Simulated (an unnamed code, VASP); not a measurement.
# Cross-check of Ge (Germanium) between VASP and the unnamed code

Aim: how closely do two programs agree when they are given the same cell, functional and k mesh? The cell is taken from a series of runs on this material, whose earlier steps may have relaxed, scaled, displaced or heated it; both programs get it as it stands.

Main program and level: unnamed code; plane waves, with VASP 6.6.1 beside it; r2SCAN.

## Step 1: Set-up

Symmetry: Fd-3m, No. 227, cubic system. The conventional cell has a = 5.711 Å, b = 5.711 Å, c = 5.711 Å, α = 90.00°, β = 90.00°, γ = 90.00°. Ge has 4 Ge at 2.47 Å nearest.

Coordinates:

```xyz
2
Lattice="0.0000 2.8557 2.8557 2.8557 0.0000 2.8557 2.8557 2.8557 0.0000" Properties=species:S:1:pos:R:3 pbc="T T T"
Ge    2.8556    2.8556    2.8556
Ge    4.2837    4.2837    4.2837
```

## Step 2: VASP: zone-centre phonons, r2SCAN

Second derivatives magnify differences that forces hide, and they need a tight electronic threshold.

Lines of VASP's logs that name or quote its potential files are left out.

Input file INCAR:

```
SYSTEM = Ge
PREC = Accurate
ENCUT = 550
EDIFF = 1E-08
NELM = 120
ISMEAR = 0
SIGMA = 0.02
LREAL = .FALSE.
ALGO = Normal
METAGGA = R2SCAN
LASPH = .TRUE.
NBANDS = 20
LORBIT = 11
LWAVE = .FALSE.
LCHARG = .FALSE.
ISIF = 2
ISYM = 2
IBRION = 6
NFREE = 2
POTIM = 0.015
NSW = 1
GGA_COMPAT = .FALSE.
EFERMI = MIDGAP
LMIXTAU = .TRUE.
KPAR = 2
```

Input file POSCAR:

```
Ge
1.0
    0.0000000000      2.8557088483      2.8557088483
    2.8557088483      0.0000000000      2.8557088483
    2.8557088483      2.8557088483      0.0000000000
Ge
2
Direct
    0.4999839011      0.4999839011      0.4999839011
    0.7500160989      0.7500160989      0.7500160989
```

Input file KPOINTS:

```
Points of the shifted mesh
1728
Reciprocal
 0.0416666667  0.0416666667  0.0416666667 1
 0.0416666667  0.0416666667  0.1250000000 1
 0.0416666667  0.0416666667  0.2083333333 1
 0.0416666667  0.0416666667  0.2916666667 1
 0.0416666667  0.0416666667  0.3750000000 1
 0.0416666667  0.0416666667  0.4583333333 1
 0.0416666667  0.0416666667  0.5416666667 1
 0.0416666667  0.0416666667  0.6250000000 1
 0.0416666667  0.0416666667  0.7083333333 1
 0.0416666667  0.0416666667  0.7916666667 1
 0.0416666667  0.0416666667  0.8750000000 1
 0.0416666667  0.0416666667  0.9583333333 1
 0.0416666667  0.1250000000  0.0416666667 1
 0.0416666667  0.1250000000  0.1250000000 1
 0.0416666667  0.1250000000  0.2083333333 1
 0.0416666667  0.1250000000  0.2916666667 1
 0.0416666667  0.1250000000  0.3750000000 1
 0.0416666667  0.1250000000  0.4583333333 1
 0.0416666667  0.1250000000  0.5416666667 1
 0.0416666667  0.1250000000  0.6250000000 1
 0.0416666667  0.1250000000  0.7083333333 1
 0.0416666667  0.1250000000  0.7916666667 1
 0.0416666667  0.1250000000  0.8750000000 1
 0.0416666667  0.1250000000  0.9583333333 1
 0.0416666667  0.2083333333  0.0416666667 1
 0.0416666667  0.2083333333  0.1250000000 1
 0.0416666667  0.2083333333  0.2083333333 1
 0.0416666667  0.2083333333  0.2916666667 1
 0.0416666667  0.2083333333  0.3750000000 1
 0.0416666667  0.2083333333  0.4583333333 1
 0.0416666667  0.2083333333  0.5416666667 1
 0.0416666667  0.2083333333  0.6250000000 1
 0.0416666667  0.2083333333  0.7083333333 1
 0.0416666667  0.2083333333  0.7916666667 1
 0.0416666667  0.2083333333  0.8750000000 1
 0.0416666667  0.2083333333  0.9583333333 1
 0.0416666667  0.2916666667  0.0416666667 1
 0.0416666667  0.2916666667  0.1250000000 1
 0.0416666667  0.2916666667  0.2083333333 1
 0.0416666667  0.2916666667  0.2916666667 1
 0.0416666667  0.2916666667  0.3750000000 1
 0.0416666667  0.2916666667  0.4583333333 1
 0.0416666667  0.2916666667  0.5416666667 1
 0.0416666667  0.2916666667  0.6250000000 1
 0.0416666667  0.2916666667  0.7083333333 1
 0.0416666667  0.2916666667  0.7916666667 1
 0.0416666667  0.2916666667  0.8750000000 1
 0.0416666667  0.2916666667  0.9583333333 1
 0.0416666667  0.3750000000  0.0416666667 1
 0.0416666667  0.3750000000  0.1250000000 1
 0.0416666667  0.3750000000  0.2083333333 1
 0.0416666667  0.3750000000  0.2916666667 1
 0.0416666667  0.3750000000  0.3750000000 1
 0.0416666667  0.3750000000  0.4583333333 1
 0.0416666667  0.3750000000  0.5416666667 1
 0.0416666667  0.3750000000  0.6250000000 1
 0.0416666667  0.3750000000  0.7083333333 1
 0.0416666667  0.3750000000  0.7916666667 1
 0.0416666667  0.3750000000  0.8750000000 1
 0.0416666667  0.3750000000  0.9583333333 1
 0.0416666667  0.4583333333  0.0416666667 1
 0.0416666667  0.4583333333  0.1250000000 1
 0.0416666667  0.4583333333  0.2083333333 1
 0.0416666667  0.4583333333  0.2916666667 1
 0.0416666667  0.4583333333  0.3750000000 1
 0.0416666667  0.4583333333  0.4583333333 1
 0.0416666667  0.4583333333  0.5416666667 1
 0.0416666667  0.4583333333  0.6250000000 1
 0.0416666667  0.4583333333  0.7083333333 1
 0.0416666667  0.4583333333  0.7916666667 1
 0.0416666667  0.4583333333  0.8750000000 1
 0.0416666667  0.4583333333  0.9583333333 1
 0.0416666667  0.5416666667  0.0416666667 1
 0.0416666667  0.5416666667  0.1250000000 1
 0.0416666667  0.5416666667  0.2083333333 1
 0.0416666667  0.5416666667  0.2916666667 1
 0.0416666667  0.5416666667  0.3750000000 1
 0.0416666667  0.5416666667  0.4583333333 1
 0.0416666667  0.5416666667  0.5416666667 1
 0.0416666667  0.5416666667  0.6250000000 1
 0.0416666667  0.5416666667  0.7083333333 1
 0.0416666667  0.5416666667  0.7916666667 1
 0.0416666667  0.5416666667  0.8750000000 1
 0.0416666667  0.5416666667  0.9583333333 1
 0.0416666667  0.6250000000  0.0416666667 1
 0.0416666667  0.6250000000  0.1250000000 1
 0.0416666667  0.6250000000  0.2083333333 1
 0.0416666667  0.6250000000  0.2916666667 1
 0.0416666667  0.6250000000  0.3750000000 1
 0.0416666667  0.6250000000  0.4583333333 1
 0.0416666667  0.6250000000  0.5416666667 1
 0.0416666667  0.6250000000  0.6250000000 1
 0.0416666667  0.6250000000  0.7083333333 1
 0.0416666667  0.6250000000  0.7916666667 1
 0.0416666667  0.6250000000  0.8750000000 1
 0.0416666667  0.6250000000  0.9583333333 1
 0.0416666667  0.7083333333  0.0416666667 1
 0.0416666667  0.7083333333  0.1250000000 1
 0.0416666667  0.7083333333  0.2083333333 1
 0.0416666667  0.7083333333  0.2916666667 1
 0.0416666667  0.7083333333  0.3750000000 1
 0.0416666667  0.7083333333  0.4583333333 1
 0.0416666667  0.7083333333  0.5416666667 1
 0.0416666667  0.7083333333  0.6250000000 1
 0.0416666667  0.7083333333  0.7083333333 1
 0.0416666667  0.7083333333  0.7916666667 1
 0.0416666667  0.7083333333  0.8750000000 1
 0.0416666667  0.7083333333  0.9583333333 1
 0.0416666667  0.7916666667  0.0416666667 1
 0.0416666667  0.7916666667  0.1250000000 1
 0.0416666667  0.7916666667  0.2083333333 1
 0.0416666667  0.7916666667  0.2916666667 1
[... 1390 lines left out ...]
 0.8750000000  0.4583333333  0.1250000000 1
 0.8750000000  0.4583333333  0.2083333333 1
 0.8750000000  0.4583333333  0.2916666667 1
 0.8750000000  0.4583333333  0.3750000000 1
 0.8750000000  0.4583333333  0.4583333333 1
 0.8750000000  0.4583333333  0.5416666667 1
 0.8750000000  0.4583333333  0.6250000000 1
 0.8750000000  0.4583333333  0.7083333333 1
 0.8750000000  0.4583333333  0.7916666667 1
 0.8750000000  0.4583333333  0.8750000000 1
 0.8750000000  0.4583333333  0.9583333333 1
 0.8750000000  0.5416666667  0.0416666667 1
 0.8750000000  0.5416666667  0.1250000000 1
 0.8750000000  0.5416666667  0.2083333333 1
 0.8750000000  0.5416666667  0.2916666667 1
 0.8750000000  0.5416666667  0.3750000000 1
 0.8750000000  0.5416666667  0.4583333333 1
 0.8750000000  0.5416666667  0.5416666667 1
 0.8750000000  0.5416666667  0.6250000000 1
 0.8750000000  0.5416666667  0.7083333333 1
 0.8750000000  0.5416666667  0.7916666667 1
 0.8750000000  0.5416666667  0.8750000000 1
 0.8750000000  0.5416666667  0.9583333333 1
 0.8750000000  0.6250000000  0.0416666667 1
 0.8750000000  0.6250000000  0.1250000000 1
 0.8750000000  0.6250000000  0.2083333333 1
 0.8750000000  0.6250000000  0.2916666667 1
 0.8750000000  0.6250000000  0.3750000000 1
 0.8750000000  0.6250000000  0.4583333333 1
 0.8750000000  0.6250000000  0.5416666667 1
 0.8750000000  0.6250000000  0.6250000000 1
 0.8750000000  0.6250000000  0.7083333333 1
 0.8750000000  0.6250000000  0.7916666667 1
 0.8750000000  0.6250000000  0.8750000000 1
 0.8750000000  0.6250000000  0.9583333333 1
 0.8750000000  0.7083333333  0.0416666667 1
 0.8750000000  0.7083333333  0.1250000000 1
 0.8750000000  0.7083333333  0.2083333333 1
 0.8750000000  0.7083333333  0.2916666667 1
 0.8750000000  0.7083333333  0.3750000000 1
 0.8750000000  0.7083333333  0.4583333333 1
 0.8750000000  0.7083333333  0.5416666667 1
 0.8750000000  0.7083333333  0.6250000000 1
 0.8750000000  0.7083333333  0.7083333333 1
 0.8750000000  0.7083333333  0.7916666667 1
 0.8750000000  0.7083333333  0.8750000000 1
 0.8750000000  0.7083333333  0.9583333333 1
 0.8750000000  0.7916666667  0.0416666667 1
 0.8750000000  0.7916666667  0.1250000000 1
 0.8750000000  0.7916666667  0.2083333333 1
 0.8750000000  0.7916666667  0.2916666667 1
 0.8750000000  0.7916666667  0.3750000000 1
 0.8750000000  0.7916666667  0.4583333333 1
 0.8750000000  0.7916666667  0.5416666667 1
 0.8750000000  0.7916666667  0.6250000000 1
 0.8750000000  0.7916666667  0.7083333333 1
 0.8750000000  0.7916666667  0.7916666667 1
 0.8750000000  0.7916666667  0.8750000000 1
 0.8750000000  0.7916666667  0.9583333333 1
 0.8750000000  0.8750000000  0.0416666667 1
 0.8750000000  0.8750000000  0.1250000000 1
 0.8750000000  0.8750000000  0.2083333333 1
 0.8750000000  0.8750000000  0.2916666667 1
 0.8750000000  0.8750000000  0.3750000000 1
 0.8750000000  0.8750000000  0.4583333333 1
 0.8750000000  0.8750000000  0.5416666667 1
 0.8750000000  0.8750000000  0.6250000000 1
 0.8750000000  0.8750000000  0.7083333333 1
 0.8750000000  0.8750000000  0.7916666667 1
 0.8750000000  0.8750000000  0.8750000000 1
 0.8750000000  0.8750000000  0.9583333333 1
 0.8750000000  0.9583333333  0.0416666667 1
 0.8750000000  0.9583333333  0.1250000000 1
 0.8750000000  0.9583333333  0.2083333333 1
 0.8750000000  0.9583333333  0.2916666667 1
 0.8750000000  0.9583333333  0.3750000000 1
 0.8750000000  0.9583333333  0.4583333333 1
 0.8750000000  0.9583333333  0.5416666667 1
 0.8750000000  0.9583333333  0.6250000000 1
 0.8750000000  0.9583333333  0.7083333333 1
 0.8750000000  0.9583333333  0.7916666667 1
 0.8750000000  0.9583333333  0.8750000000 1
 0.8750000000  0.9583333333  0.9583333333 1
 0.9583333333  0.0416666667  0.0416666667 1
 0.9583333333  0.0416666667  0.1250000000 1
 0.9583333333  0.0416666667  0.2083333333 1
 0.9583333333  0.0416666667  0.2916666667 1
 0.9583333333  0.0416666667  0.3750000000 1
 0.9583333333  0.0416666667  0.4583333333 1
 0.9583333333  0.0416666667  0.5416666667 1
 0.9583333333  0.0416666667  0.6250000000 1
 0.9583333333  0.0416666667  0.7083333333 1
 0.9583333333  0.0416666667  0.7916666667 1
 0.9583333333  0.0416666667  0.8750000000 1
 0.9583333333  0.0416666667  0.9583333333 1
 0.9583333333  0.1250000000  0.0416666667 1
 0.9583333333  0.1250000000  0.1250000000 1
 0.9583333333  0.1250000000  0.2083333333 1
 0.9583333333  0.1250000000  0.2916666667 1
 0.9583333333  0.1250000000  0.3750000000 1
 0.9583333333  0.1250000000  0.4583333333 1
 0.9583333333  0.1250000000  0.5416666667 1
 0.9583333333  0.1250000000  0.6250000000 1
 0.9583333333  0.1250000000  0.7083333333 1
 0.9583333333  0.1250000000  0.7916666667 1
 0.9583333333  0.1250000000  0.8750000000 1
 0.9583333333  0.1250000000  0.9583333333 1
 0.9583333333  0.2083333333  0.0416666667 1
 0.9583333333  0.2083333333  0.1250000000 1
 0.9583333333  0.2083333333  0.2083333333 1
 0.9583333333  0.2083333333  0.2916666667 1
 0.9583333333  0.2083333333  0.3750000000 1
 0.9583333333  0.2083333333  0.4583333333 1
 0.9583333333  0.2083333333  0.5416666667 1
 0.9583333333  0.2083333333  0.6250000000 1
 0.9583333333  0.2083333333  0.7083333333 1
 0.9583333333  0.2083333333  0.7916666667 1
 0.9583333333  0.2083333333  0.8750000000 1
 0.9583333333  0.2083333333  0.9583333333 1
 0.9583333333  0.2916666667  0.0416666667 1
 0.9583333333  0.2916666667  0.1250000000 1
 0.9583333333  0.2916666667  0.2083333333 1
 0.9583333333  0.2916666667  0.2916666667 1
 0.9583333333  0.2916666667  0.3750000000 1
 0.9583333333  0.2916666667  0.4583333333 1
 0.9583333333  0.2916666667  0.5416666667 1
 0.9583333333  0.2916666667  0.6250000000 1
 0.9583333333  0.2916666667  0.7083333333 1
 0.9583333333  0.2916666667  0.7916666667 1
 0.9583333333  0.2916666667  0.8750000000 1
 0.9583333333  0.2916666667  0.9583333333 1
 0.9583333333  0.3750000000  0.0416666667 1
 0.9583333333  0.3750000000  0.1250000000 1
 0.9583333333  0.3750000000  0.2083333333 1
 0.9583333333  0.3750000000  0.2916666667 1
 0.9583333333  0.3750000000  0.3750000000 1
 0.9583333333  0.3750000000  0.4583333333 1
 0.9583333333  0.3750000000  0.5416666667 1
 0.9583333333  0.3750000000  0.6250000000 1
 0.9583333333  0.3750000000  0.7083333333 1
 0.9583333333  0.3750000000  0.7916666667 1
 0.9583333333  0.3750000000  0.8750000000 1
 0.9583333333  0.3750000000  0.9583333333 1
 0.9583333333  0.4583333333  0.0416666667 1
 0.9583333333  0.4583333333  0.1250000000 1
 0.9583333333  0.4583333333  0.2083333333 1
 0.9583333333  0.4583333333  0.2916666667 1
 0.9583333333  0.4583333333  0.3750000000 1
 0.9583333333  0.4583333333  0.4583333333 1
 0.9583333333  0.4583333333  0.5416666667 1
 0.9583333333  0.4583333333  0.6250000000 1
 0.9583333333  0.4583333333  0.7083333333 1
 0.9583333333  0.4583333333  0.7916666667 1
 0.9583333333  0.4583333333  0.8750000000 1
 0.9583333333  0.4583333333  0.9583333333 1
 0.9583333333  0.5416666667  0.0416666667 1
 0.9583333333  0.5416666667  0.1250000000 1
 0.9583333333  0.5416666667  0.2083333333 1
 0.9583333333  0.5416666667  0.2916666667 1
 0.9583333333  0.5416666667  0.3750000000 1
 0.9583333333  0.5416666667  0.4583333333 1
 0.9583333333  0.5416666667  0.5416666667 1
 0.9583333333  0.5416666667  0.6250000000 1
 0.9583333333  0.5416666667  0.7083333333 1
 0.9583333333  0.5416666667  0.7916666667 1
 0.9583333333  0.5416666667  0.8750000000 1
 0.9583333333  0.5416666667  0.9583333333 1
 0.9583333333  0.6250000000  0.0416666667 1
 0.9583333333  0.6250000000  0.1250000000 1
 0.9583333333  0.6250000000  0.2083333333 1
 0.9583333333  0.6250000000  0.2916666667 1
 0.9583333333  0.6250000000  0.3750000000 1
 0.9583333333  0.6250000000  0.4583333333 1
 0.9583333333  0.6250000000  0.5416666667 1
 0.9583333333  0.6250000000  0.6250000000 1
 0.9583333333  0.6250000000  0.7083333333 1
 0.9583333333  0.6250000000  0.7916666667 1
 0.9583333333  0.6250000000  0.8750000000 1
 0.9583333333  0.6250000000  0.9583333333 1
 0.9583333333  0.7083333333  0.0416666667 1
 0.9583333333  0.7083333333  0.1250000000 1
 0.9583333333  0.7083333333  0.2083333333 1
 0.9583333333  0.7083333333  0.2916666667 1
 0.9583333333  0.7083333333  0.3750000000 1
 0.9583333333  0.7083333333  0.4583333333 1
 0.9583333333  0.7083333333  0.5416666667 1
 0.9583333333  0.7083333333  0.6250000000 1
 0.9583333333  0.7083333333  0.7083333333 1
 0.9583333333  0.7083333333  0.7916666667 1
 0.9583333333  0.7083333333  0.8750000000 1
 0.9583333333  0.7083333333  0.9583333333 1
 0.9583333333  0.7916666667  0.0416666667 1
 0.9583333333  0.7916666667  0.1250000000 1
 0.9583333333  0.7916666667  0.2083333333 1
 0.9583333333  0.7916666667  0.2916666667 1
 0.9583333333  0.7916666667  0.3750000000 1
 0.9583333333  0.7916666667  0.4583333333 1
 0.9583333333  0.7916666667  0.5416666667 1
 0.9583333333  0.7916666667  0.6250000000 1
 0.9583333333  0.7916666667  0.7083333333 1
 0.9583333333  0.7916666667  0.7916666667 1
 0.9583333333  0.7916666667  0.8750000000 1
 0.9583333333  0.7916666667  0.9583333333 1
 0.9583333333  0.8750000000  0.0416666667 1
 0.9583333333  0.8750000000  0.1250000000 1
 0.9583333333  0.8750000000  0.2083333333 1
 0.9583333333  0.8750000000  0.2916666667 1
 0.9583333333  0.8750000000  0.3750000000 1
 0.9583333333  0.8750000000  0.4583333333 1
 0.9583333333  0.8750000000  0.5416666667 1
 0.9583333333  0.8750000000  0.6250000000 1
 0.9583333333  0.8750000000  0.7083333333 1
 0.9583333333  0.8750000000  0.7916666667 1
 0.9583333333  0.8750000000  0.8750000000 1
 0.9583333333  0.8750000000  0.9583333333 1
 0.9583333333  0.9583333333  0.0416666667 1
 0.9583333333  0.9583333333  0.1250000000 1
 0.9583333333  0.9583333333  0.2083333333 1
 0.9583333333  0.9583333333  0.2916666667 1
 0.9583333333  0.9583333333  0.3750000000 1
 0.9583333333  0.9583333333  0.4583333333 1
 0.9583333333  0.9583333333  0.5416666667 1
 0.9583333333  0.9583333333  0.6250000000 1
 0.9583333333  0.9583333333  0.7083333333 1
 0.9583333333  0.9583333333  0.7916666667 1
 0.9583333333  0.9583333333  0.8750000000 1
 0.9583333333  0.9583333333  0.9583333333 1
```

Potentials, in the order of the species: Ge_d (PBE family, release 64).

On the command line:

```bash
mpirun -np 2 vasp_std
```

Numbers of over 12 decimals in the logs are rounded to 6 here.

The log of the run:

```text
[banner, memory and clock lines left out]
running    2 mpi-ranks, on    1 nodes
[...]
|                                                                             |
|               ----> ADVICE to this user running VASP <----                  |
|                                                                             |
|     You enforced a specific xc type in the INCAR file but a different       |
|     [... a line on the potential file left out ...]
|     I HOPE YOU KNOW WHAT YOU ARE DOING!                                     |
|                                                                             |

 LDA part: xc-table for (None), standard interpolation
 POSCAR, INCAR and KPOINTS ok, starting setup
[...]
entering main loop
       N       E                     dE             d eps       ncg     rms          rms(c)
DAV:   1     0.173268301625E+03    0.17327E+03   -0.15818E+04 74124   0.402E+03
DAV:   2    -0.282806337258E+01   -0.17610E+03   -0.17138E+03 69240   0.630E+02
DAV:   3    -0.295323045242E+02   -0.26704E+02   -0.26505E+02 77696   0.153E+02
DAV:   4    -0.304262639571E+02   -0.89396E+00   -0.89327E+00 78104   0.327E+01
DAV:   5    -0.304417318053E+02   -0.15468E-01   -0.15467E-01 77108   0.471E+00    0.324E+00
DAV:   6    -0.277476851588E+02    0.26940E+01   -0.37415E-01 75768   0.109E+01    0.189E+00
DAV:   7    -0.279437342064E+02   -0.19605E+00   -0.31782E-01 91492   0.845E+00    0.329E-01
DAV:   8    -0.277519616701E+02    0.19177E+00   -0.12790E-01 72740   0.494E+00    0.118E-01
[...]
DAV:  21    -0.277431742790E+02   -0.12024E-07   -0.22283E-09 47492   0.730E-04    0.210E-04
DAV:  22    -0.277431742974E+02   -0.18459E-07   -0.10230E-08 56836   0.133E-03    0.862E-05
DAV:  23    -0.277431742572E+02    0.40247E-07   -0.27276E-09 43460   0.749E-04    0.383E-05
DAV:  24    -0.277431742498E+02    0.73769E-08   -0.46835E-10 36412   0.321E-04
   1 F= -.27743174E+02 E0= -.27743174E+02  d E =-.645642E-50
 Found     1 degrees of freedom:
 Finite differences POTIM= 0.01500 DOF=   1
[...]
N       E                     dE             d eps       ncg     rms          rms(c)
DAV:   1    -0.277401325522E+02    0.30417E-02   -0.10018E+00 76936   0.837E+00    0.558E-02
DAV:   2    -0.277417845915E+02   -0.16520E-02   -0.12266E-02 72940   0.121E+00    0.312E-02
DAV:   3    -0.277416734015E+02    0.11119E-03   -0.65468E-04 73840   0.265E-01    0.131E-02
DAV:   4    -0.277415283758E+02    0.14503E-03   -0.71995E-04 69460   0.196E-01    0.325E-03
DAV:   5    -0.277418350441E+02   -0.30667E-03   -0.43866E-04 69360   0.138E-01    0.253E-03
DAV:   6    -0.277418930684E+02   -0.58024E-04   -0.20881E-05 73168   0.311E-02    0.136E-03
DAV:   7    -0.277418956912E+02   -0.26228E-05   -0.16171E-06 78152   0.908E-03    0.442E-04
DAV:   8    -0.277418965548E+02   -0.86357E-06   -0.14558E-06 70756   0.119E-02    0.178E-04
DAV:   9    -0.277418970416E+02   -0.48677E-06   -0.20496E-07 69036   0.481E-03    0.936E-05
DAV:  10    -0.277418970671E+02   -0.25501E-07   -0.12130E-07 57440   0.223E-03    0.410E-05
DAV:  11    -0.277418970812E+02   -0.14078E-07   -0.16736E-08 59100   0.101E-03    0.223E-05
DAV:  12    -0.277418970913E+02   -0.10183E-07   -0.28833E-09 47944   0.576E-04    0.801E-06
DAV:  13    -0.277418970897E+02    0.16526E-08   -0.43336E-10 37724   0.231E-04
   2 F= -.27741897E+02 E0= -.27741897E+02  d E =-.275208E-40
 Finite differences progress:
  Degree of freedom:   1/  1
  Displacement:        1/  2
  Total:               1/  2
[...]
N       E                     dE             d eps       ncg     rms          rms(c)
DAV:   1    -0.277345665565E+02    0.73305E-02   -0.40377E+00 76856   0.170E+01    0.112E-01
DAV:   2    -0.277414577300E+02   -0.68912E-02   -0.51845E-02 72744   0.241E+00    0.625E-02
DAV:   3    -0.277410848999E+02    0.37283E-03   -0.26254E-03 74140   0.535E-01    0.271E-02
DAV:   4    -0.277403894275E+02    0.69547E-03   -0.28296E-03 69372   0.390E-01    0.657E-03
DAV:   5    -0.277416911841E+02   -0.13018E-02   -0.17399E-03 69312   0.275E-01    0.497E-03
DAV:   6    -0.277418877317E+02   -0.19655E-03   -0.62155E-05 74292   0.545E-02    0.304E-03
DAV:   7    -0.277419011669E+02   -0.13435E-04   -0.62210E-06 77196   0.178E-02    0.948E-04
DAV:   8    -0.277419107972E+02   -0.96303E-05   -0.95556E-06 70276   0.289E-02    0.378E-04
DAV:   9    -0.277419124255E+02   -0.16283E-05   -0.73736E-07 72848   0.881E-03    0.189E-04
DAV:  10    -0.277419126386E+02   -0.21308E-06   -0.58528E-07 70784   0.467E-03    0.811E-05
DAV:  11    -0.277419126908E+02   -0.52217E-07   -0.70383E-08 59184   0.216E-03    0.468E-05
DAV:  12    -0.277419127244E+02   -0.33591E-07   -0.94622E-09 63348   0.109E-03    0.160E-05
DAV:  13    -0.277419127231E+02    0.13197E-08   -0.32917E-09 46160   0.519E-04
   3 F= -.27741913E+02 E0= -.27741913E+02  d E =-.110892E-39
 Finite differences progress:
  Degree of freedom:   1/  1
  Displacement:        2/  2
  Total:               2/  2
```

Hardware: 2 MPI ranks of Intel Xeon Platinum 8488C (Sapphire Rapids), shared host.

(Part 1 of 2 ends here.)

[Lines on the potential files, build, host, timing and source positions are cut from VASP's logs without a mark.]

[Logs are printed without paths, hosts, clocks, repeated set-up lines and the standing remarks that a program may print on its own settings, such as how far it seeks lower states.]

[Hosts, paths, dates, database ids (printed as entryN), source tags and the programs' standing remarks are cut or masked in the printed files.]

[VASP runs that did not converge can be left out without a line of their own.]
